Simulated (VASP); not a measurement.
# ZrZn (Pm-3m) in VASP: notebook, part 2 of 2

VASP 6.6.1.

## (4) Electric field gradients, PBEsol (17.82 Å³/atom)

This run uses another cell than the first one, of 17.82 Å³/atom.

INCAR reads:

```
PREC = Accurate
ENCUT = 520
EDIFF = 1E-8
ISMEAR = -1
SIGMA = 0.08
LREAL = False
LASPH = True
NELM = 100
ALGO = Normal
ISIF = 2
LWAVE = False
LCHARG = False
GGA = PS
LEFG = True
NBANDS = 19
```

KPOINTS reads:

```
regular mesh
0
Gamma
  10 10 10
```

POSCAR reads:

```
ZrZn
1.0
    3.2909133920      0.0000000000      0.0000000000
    0.0000000000      3.2909133920      0.0000000000
    0.0000000000      0.0000000000      3.2909133920
Zr Zn
1 1
Direct
    0.5000000000      0.5000000000      0.5000000000
    0.0000000000      0.0000000000      0.0000000000
```

Potentials or basis: VASP PAW PBE potentials, release 64 (Zr_sv, Zn).

The run is started by

```
$ cat potpaw_PBE.64/Zr_sv/POTCAR potpaw_PBE.64/Zn/POTCAR > POTCAR
$ mpirun -np 1 vasp_std > vasp.out
```

OUTCAR:

```text
PREC = Accurate
   ENCUT = 520
   EDIFF = 1E-8
   ISMEAR = -1
   LREAL = False
   LASPH = True
   NELM = 100
   ISIF = 2
   GGA = PS

 ion  position               nearest neighbor table
   1  0.500  0.500  0.500-   2 2.85   2 2.85   2 2.85   2 2.85   2 2.85   2 2.85   2 2.85   2 2.85

   2  0.000  0.000  0.000-   1 2.85   1 2.85   1 2.85   1 2.85   1 2.85   1 2.85   1 2.85   1 2.85

  LATTYP: Found a simple cubic cell.
 ALAT       =     3.2909133920

  Lattice vectors:

[... 741 lines left out ...]
  ---------------------------------------------------
  free  energy   TOTEN  =       -11.2708328572 eV

  energy  without entropy=      -11.2572592811  energy(sigma->0) =      -11.26404607

 Electric field gradients (V/A^2)
---------------------------------------------------------------------
 ion       V_xx      V_yy      V_zz      V_xy      V_xz      V_yz
---------------------------------------------------------------------
   1      -0.000     0.000     0.000    -0.000    -0.000     0.000
   2       0.000     0.000     0.000     0.000    -0.000    -0.000
---------------------------------------------------------------------

 Electric field gradients after diagonalization (V/A^2)
 (convention: |V_zz| > |V_xx| > |V_yy|)
----------------------------------------------------------------------
 ion       V_xx      V_yy      V_zz     asymmetry (V_yy - V_xx)/ V_zz
----------------------------------------------------------------------
   1       0.000    -0.000     0.000      -0.048
   2       0.000     0.000     0.000      -0.210
----------------------------------------------------------------------

           NMR quadrupolar parameters

 Cq : quadrupolar parameter    Cq=e*Q*V_zz/h
 eta: asymmetry parameters     (V_yy - V_xx)/ V_zz
 Q  : nuclear electric quadrupole moment in mb (millibarn)
----------------------------------------------------------------------
 ion       Cq(MHz)       eta       Q (mb)
----------------------------------------------------------------------
   1       0.000      -0.048       1.000
   2       0.000      -0.210       1.000
----------------------------------------------------------------------
```

OSZICAR:

```text
N       E                     dE             d eps       ncg     rms          rms(c)
DAV:   1     0.183367501829E+03    0.18337E+03   -0.12894E+04  2176   0.164E+03
DAV:   2     0.160593030200E+01   -0.18176E+03   -0.17652E+03  2171   0.367E+02
DAV:   3    -0.115018266239E+02   -0.13108E+02   -0.12939E+02  3364   0.927E+01
DAV:   4    -0.119872981910E+02   -0.48547E+00   -0.48131E+00  2707   0.117E+01
DAV:   5    -0.119978884927E+02   -0.10590E-01   -0.10588E-01  2685   0.169E+00    0.123E+01
DAV:   6    -0.113536963474E+02    0.64419E+00   -0.16585E+00  2639   0.201E+01    0.523E+00
DAV:   7    -0.112804723949E+02    0.73224E-01   -0.36959E-01  2901   0.608E+00    0.122E+00
DAV:   8    -0.112724143046E+02    0.80581E-02   -0.36927E-02  2487   0.280E+00    0.728E-01
DAV:   9    -0.112709106167E+02    0.15037E-02   -0.88376E-03  2579   0.948E-01    0.552E-02
DAV:  10    -0.112708249634E+02    0.85653E-04   -0.66304E-04  2624   0.226E-01    0.457E-02
DAV:  11    -0.112708326728E+02   -0.77094E-05   -0.26025E-05  2829   0.725E-02    0.651E-03
DAV:  12    -0.112708328817E+02   -0.20890E-06   -0.26036E-06  2677   0.220E-02    0.108E-03
DAV:  13    -0.112708328640E+02    0.17727E-07   -0.12029E-07  2868   0.403E-03    0.261E-04
DAV:  14    -0.112708328572E+02    0.68198E-08   -0.16627E-08  1883   0.134E-03
   1 F= -.11270833E+02 E0= -.11264046E+02  d E =-.135736E-01
```

stdout:

```text
POSCAR found type information on POSCAR ZrZn
 POSCAR found :  2 types and       2 ions
 scaLAPACK will be used
 -----------------------------------------------------------------------------
|                                                                             |
|                                                                             |
|     You enforced a specific xc type in the INCAR file but a different       |
|     I HOPE YOU KNOW WHAT YOU ARE DOING!                                     |
|                                                                             |
 -----------------------------------------------------------------------------

 LDA part: xc-table for (Slater+PW92), standard interpolation
 POSCAR, INCAR and KPOINTS ok, starting setup
 FFT: planning ... GRIDC
 FFT: planning ... GRID_SOFT
 FFT: planning ... GRID
 WAVECAR not read
 entering main loop
ion   1

ion   2
```

It took 18 s on 1 thread of Intel Xeon 6975P-C, shared host; peak memory 0.17 GiB.

Results:

| Quantity | Value |
| --- | --- |
| Free energy | -11.2708 eV |
| Pressure | 0.4 GPa |
| Band gap on the k mesh | zero (bands 12 and 13 overlap by 0.31 eV) |
| Largest electric field gradient by atom | zero within the noise of the run |

Levels at points of the mesh, in eV from the Fermi level:
```tsv
k point	band 9	band 10	band 11	band 12	band 13	band 14	band 15	band 16
(0.00, 0.00, 0.00)	-7.02	-7.02	-0.93	-0.93	3.62	3.62	3.62	5.63
(0.50, 0.00, 0.00)	-6.98	-4.26	-4.18	-0.65	0.70	0.70	3.68	5.34
(0.50, 0.50, 0.00)	-6.79	-4.47	-0.41	-0.25	-0.25	2.15	2.15	5.04
(0.50, 0.50, 0.50)	-6.78	-2.85	-2.85	-2.85	0.47	5.18	5.18	6.06
```

Caveat: the PAW data sets were made with another functional, which shifts forces and pressure a little.

## (5) Electric field gradients, PBEsol (18.19 Å³/atom)

This run uses another cell than the first one, of 18.19 Å³/atom.

INCAR reads:

```
SYSTEM = ZrZn
ALGO = Normal ; EDIFF = 1E-8
ENCUT = 520 ; GGA = PS
ISIF = 2 ; ISMEAR = -1
LASPH = .True. ; LCHARG = .False.
LEFG = .True. ; LREAL = .False.
LWAVE = .False. ; NBANDS = 19
NELM = 100 ; PREC = Accurate
SIGMA = 0.08
```

KPOINTS reads:

```
k-points
0
Gamma
  10 10 10
  0 0 0
```

POSCAR reads:

```
ZrZn
1.0
    3.3136100636      0.0000000000      0.0000000000
    0.0000000000      3.3136100636      0.0000000000
    0.0000000000      0.0000000000      3.3136100636
Zr Zn
1 1
Direct
    0.5000000000      0.5000000000      0.5000000000
    0.0000000000      0.0000000000      0.0000000000
```

Potentials or basis: VASP PAW PBE potentials, release 64 (Zr_sv, Zn).

The run is started by

```
$ cat potpaw_PBE.64/Zr_sv/POTCAR potpaw_PBE.64/Zn/POTCAR > POTCAR
$ mpirun -np 1 vasp_std > vasp.out
```

OUTCAR:

```text
SYSTEM = ZrZn
   EDIFF = 1E-8
   ENCUT = 520
   GGA = PS
   ISIF = 2
   ISMEAR = -1
   LASPH = .True.
   LREAL = .False.
   NELM = 100
   PREC = Accurate

 ion  position               nearest neighbor table
   1  0.500  0.500  0.500-   2 2.87   2 2.87   2 2.87   2 2.87   2 2.87   2 2.87   2 2.87   2 2.87

   2  0.000  0.000  0.000-   1 2.87   1 2.87   1 2.87   1 2.87   1 2.87   1 2.87   1 2.87   1 2.87

  LATTYP: Found a simple cubic cell.
 ALAT       =     3.3136100636

  Lattice vectors:

 A1 = (   3.3136100636,   0.0000000000,   0.0000000000)
 A2 = (   0.0000000000,   3.3136100636,   0.0000000000)
 A3 = (   0.0000000000,   0.0000000000,   3.3136100636)

Analysis of symmetry for initial positions (statically):
=====================================================================
 Subroutine PRICEL returns:
 Original cell was already a primitive cell.

 Routine SETGRP: Setting up the symmetry group for a
 simple cubic supercell.

 Subroutine GETGRP returns: Found 48 space group operations
[... 717 lines left out ...]
     3.313610064  0.000000000  0.000000000     0.301785660  0.000000000  0.000000000
     0.000000000  3.313610064  0.000000000     0.000000000  0.301785660  0.000000000
     0.000000000  0.000000000  3.313610064     0.000000000  0.000000000  0.301785660

 POSITION                                       TOTAL-FORCE (eV/Angst)
 -----------------------------------------------------------------------------------
      1.65681      1.65681      1.65681         0.000000      0.000000      0.000000
      0.00000      0.00000      0.00000         0.000000      0.000000      0.000000
 -----------------------------------------------------------------------------------
    total drift:                               -0.000000      0.000000      0.000000

  FREE ENERGIE OF THE ION-ELECTRON SYSTEM (eV)
  ---------------------------------------------------
  free  energy   TOTEN  =       -11.2675087618 eV

  energy  without entropy=      -11.2535769901  energy(sigma->0) =      -11.26054288

 Electric field gradients (V/A^2)
---------------------------------------------------------------------
 ion       V_xx      V_yy      V_zz      V_xy      V_xz      V_yz
---------------------------------------------------------------------
   1       0.000    -0.000     0.000    -0.000     0.000     0.000
   2       0.000     0.000    -0.000    -0.000    -0.000    -0.000
---------------------------------------------------------------------

 Electric field gradients after diagonalization (V/A^2)
 (convention: |V_zz| > |V_xx| > |V_yy|)
----------------------------------------------------------------------
 ion       V_xx      V_yy      V_zz     asymmetry (V_yy - V_xx)/ V_zz
----------------------------------------------------------------------
   1      -0.000     0.000     0.000       0.522
   2       0.000     0.000    -0.000       0.152
----------------------------------------------------------------------

           NMR quadrupolar parameters

 Cq : quadrupolar parameter    Cq=e*Q*V_zz/h
 eta: asymmetry parameters     (V_yy - V_xx)/ V_zz
 Q  : nuclear electric quadrupole moment in mb (millibarn)
----------------------------------------------------------------------
 ion       Cq(MHz)       eta       Q (mb)
----------------------------------------------------------------------
   1       0.000       0.522       1.000
   2      -0.000       0.152       1.000
----------------------------------------------------------------------
```

OSZICAR:

```text
N       E                     dE             d eps       ncg     rms          rms(c)
DAV:   1     0.184076135652E+03    0.18408E+03   -0.12840E+04  2168   0.163E+03
DAV:   2     0.197515435406E+01   -0.18210E+03   -0.17677E+03  2188   0.363E+02
DAV:   3    -0.115067554530E+02   -0.13482E+02   -0.13303E+02  3377   0.934E+01
DAV:   4    -0.119936040501E+02   -0.48685E+00   -0.48359E+00  2659   0.117E+01
DAV:   5    -0.120024007340E+02   -0.87967E-02   -0.87947E-02  2715   0.162E+00    0.118E+01
DAV:   6    -0.113499394868E+02    0.65246E+00   -0.16547E+00  2672   0.196E+01    0.493E+00
DAV:   7    -0.112767713183E+02    0.73168E-01   -0.36090E-01  2901   0.578E+00    0.116E+00
DAV:   8    -0.112691470353E+02    0.76243E-02   -0.34734E-02  2493   0.267E+00    0.720E-01
DAV:   9    -0.112675837052E+02    0.15633E-02   -0.84957E-03  2525   0.938E-01    0.560E-02
DAV:  10    -0.112675008373E+02    0.82868E-04   -0.61339E-04  2667   0.214E-01    0.441E-02
DAV:  11    -0.112675085536E+02   -0.77162E-05   -0.23999E-05  2900   0.668E-02    0.692E-03
DAV:  12    -0.112675087696E+02   -0.21603E-06   -0.24412E-06  2717   0.213E-02    0.130E-03
DAV:  13    -0.112675087664E+02    0.31710E-08   -0.11998E-07  2919   0.396E-03    0.228E-04
DAV:  14    -0.112675087618E+02    0.45738E-08   -0.17875E-08  1918   0.139E-03
   1 F= -.11267509E+02 E0= -.11260543E+02  d E =-.139318E-01
```

Wall time 36 s (1 thread of Intel Xeon 6975P-C, shared host); peak memory 0.18 GiB.

Results:

* Free energy: -11.2675 eV
* Pressure: -1.9 GPa
* Band gap on the k mesh: zero (bands 12 and 13 overlap by 0.32 eV)
* Largest electric field gradient by atom: zero within the noise of the run

Levels at points of the mesh, in eV from the Fermi level:
```
           k point  band 9  band 10  band 11  band 12  band 13  band 14  band 15  band 16
(0.00, 0.00, 0.00)   -6.98    -6.98    -0.91    -0.91     3.53     3.53     3.53     5.54
(0.50, 0.00, 0.00)   -6.94    -4.26    -4.12    -0.62     0.70     0.70     3.59     5.20
(0.50, 0.50, 0.00)   -6.76    -4.42    -0.42    -0.26    -0.26     2.10     2.10     4.91
(0.50, 0.50, 0.50)   -6.75    -2.78    -2.78    -2.78     0.41     5.05     5.05     5.91
```

Caveat: the PAW data sets were made with another functional, which shifts forces and pressure a little.

## (6) Electric field gradients, PBEsol (18.19 Å³/atom)

This run uses another cell than the first one, of 18.19 Å³/atom.

INCAR reads:

```
PREC = Accurate ; ENCUT = 520
EDIFF = 1E-8 ; ISMEAR = -1
SIGMA = 0.08 ; LREAL = F
LASPH = T ; NELM = 60
ALGO = Normal ; ISIF = 2
LWAVE = F ; LCHARG = F
GGA = PS ; LEFG = T
NBANDS = 19
```

KPOINTS reads:

```
regular mesh
0
Gamma
  10 10 10
```

POSCAR is that of step 5.

Potentials or basis: VASP PAW PBE potentials, release 64 (Zr_sv, Zn).

The run is started by

```
$ cat potpaw_PBE.64/Zr_sv/POTCAR potpaw_PBE.64/Zn/POTCAR > POTCAR
$ mpirun -np 1 vasp_std > vasp.out
```

OUTCAR:

```text
PREC = Accurate
   ENCUT = 520
   EDIFF = 1E-8
   ISMEAR = -1
   LREAL = F
   LASPH = T
   NELM = 60
   ISIF = 2
   GGA = PS

 ion  position               nearest neighbor table
   1  0.500  0.500  0.500-   2 2.87   2 2.87   2 2.87   2 2.87   2 2.87   2 2.87   2 2.87   2 2.87

   2  0.000  0.000  0.000-   1 2.87   1 2.87   1 2.87   1 2.87   1 2.87   1 2.87   1 2.87   1 2.87

  LATTYP: Found a simple cubic cell.
 ALAT       =     3.3136100636

  Lattice vectors:

 A1 = (   3.3136100636,   0.0000000000,   0.0000000000)
 A2 = (   0.0000000000,   3.3136100636,   0.0000000000)
 A3 = (   0.0000000000,   0.0000000000,   3.3136100636)

[... 739 lines left out ...]
  free  energy   TOTEN  =       -11.2675087618 eV

  energy  without entropy=      -11.2535769901  energy(sigma->0) =      -11.26054288

 Electric field gradients (V/A^2)
---------------------------------------------------------------------
 ion       V_xx      V_yy      V_zz      V_xy      V_xz      V_yz
---------------------------------------------------------------------
   1       0.000    -0.000     0.000    -0.000     0.000     0.000
   2       0.000     0.000    -0.000    -0.000    -0.000    -0.000
---------------------------------------------------------------------

 Electric field gradients after diagonalization (V/A^2)
 (convention: |V_zz| > |V_xx| > |V_yy|)
----------------------------------------------------------------------
 ion       V_xx      V_yy      V_zz     asymmetry (V_yy - V_xx)/ V_zz
----------------------------------------------------------------------
   1      -0.000     0.000     0.000       0.522
   2       0.000     0.000    -0.000       0.152
----------------------------------------------------------------------

           NMR quadrupolar parameters

 Cq : quadrupolar parameter    Cq=e*Q*V_zz/h
 eta: asymmetry parameters     (V_yy - V_xx)/ V_zz
 Q  : nuclear electric quadrupole moment in mb (millibarn)
----------------------------------------------------------------------
 ion       Cq(MHz)       eta       Q (mb)
----------------------------------------------------------------------
   1       0.000       0.522       1.000
   2      -0.000       0.152       1.000
----------------------------------------------------------------------
```

stdout:

```text
POSCAR found type information on POSCAR ZrZn
 POSCAR found :  2 types and       2 ions
 scaLAPACK will be used
 -----------------------------------------------------------------------------
|                                                                             |
|                                                                             |
|     You enforced a specific xc type in the INCAR file but a different       |
|     I HOPE YOU KNOW WHAT YOU ARE DOING!                                     |
|                                                                             |
 -----------------------------------------------------------------------------

 LDA part: xc-table for (Slater+PW92), standard interpolation
 POSCAR, INCAR and KPOINTS ok, starting setup
 FFT: planning ... GRIDC
 FFT: planning ... GRID_SOFT
 FFT: planning ... GRID
 WAVECAR not read
 entering main loop
ion   1

ion   2
```

Run time: 34 s. Hardware: 1 thread of Intel Xeon 6975P-C, shared host; peak memory 0.18 GiB.

What came out:

- Free energy: -11.2675 eV
- Pressure: -1.9 GPa
- Band gap on the k mesh: zero (bands 12 and 13 overlap by 0.32 eV)
- Largest electric field gradient by atom: zero within the noise of the run

Caveat: the PAW data sets were made with another functional, which shifts forces and pressure a little.

## (7) Overview

| cell | gap on the mesh (eV) | pressure (GPa) |
| --- | --- | --- |
| a = 3.336 Å, 2 atoms | none | -4.0 |
| a = 3.268 Å, 2 atoms | none | 3.0 |
| a = 3.291 Å, 2 atoms | none | 0.4 |
| a = 3.314 Å, 2 atoms | none | -1.9 |

Alike in all rows: task electric field gradients; level PBEsol; potentials or basis VASP PAW PBE potentials, release 64 (Zr_sv, Zn); no spin polarisation; k mesh 10 × 10 × 10; cutoff (eV) 520; smearing fermi-dirac 0.08 eV.

Caveats: the PAW data sets were made with another functional, which shifts forces and pressure a little; the cell is stretched beyond the rest volume of this level (at least some runs); the cell is squeezed below the rest volume of this level (at least some runs).

Total energies depend on the potentials used, so only differences within one code and one set of settings carry meaning.
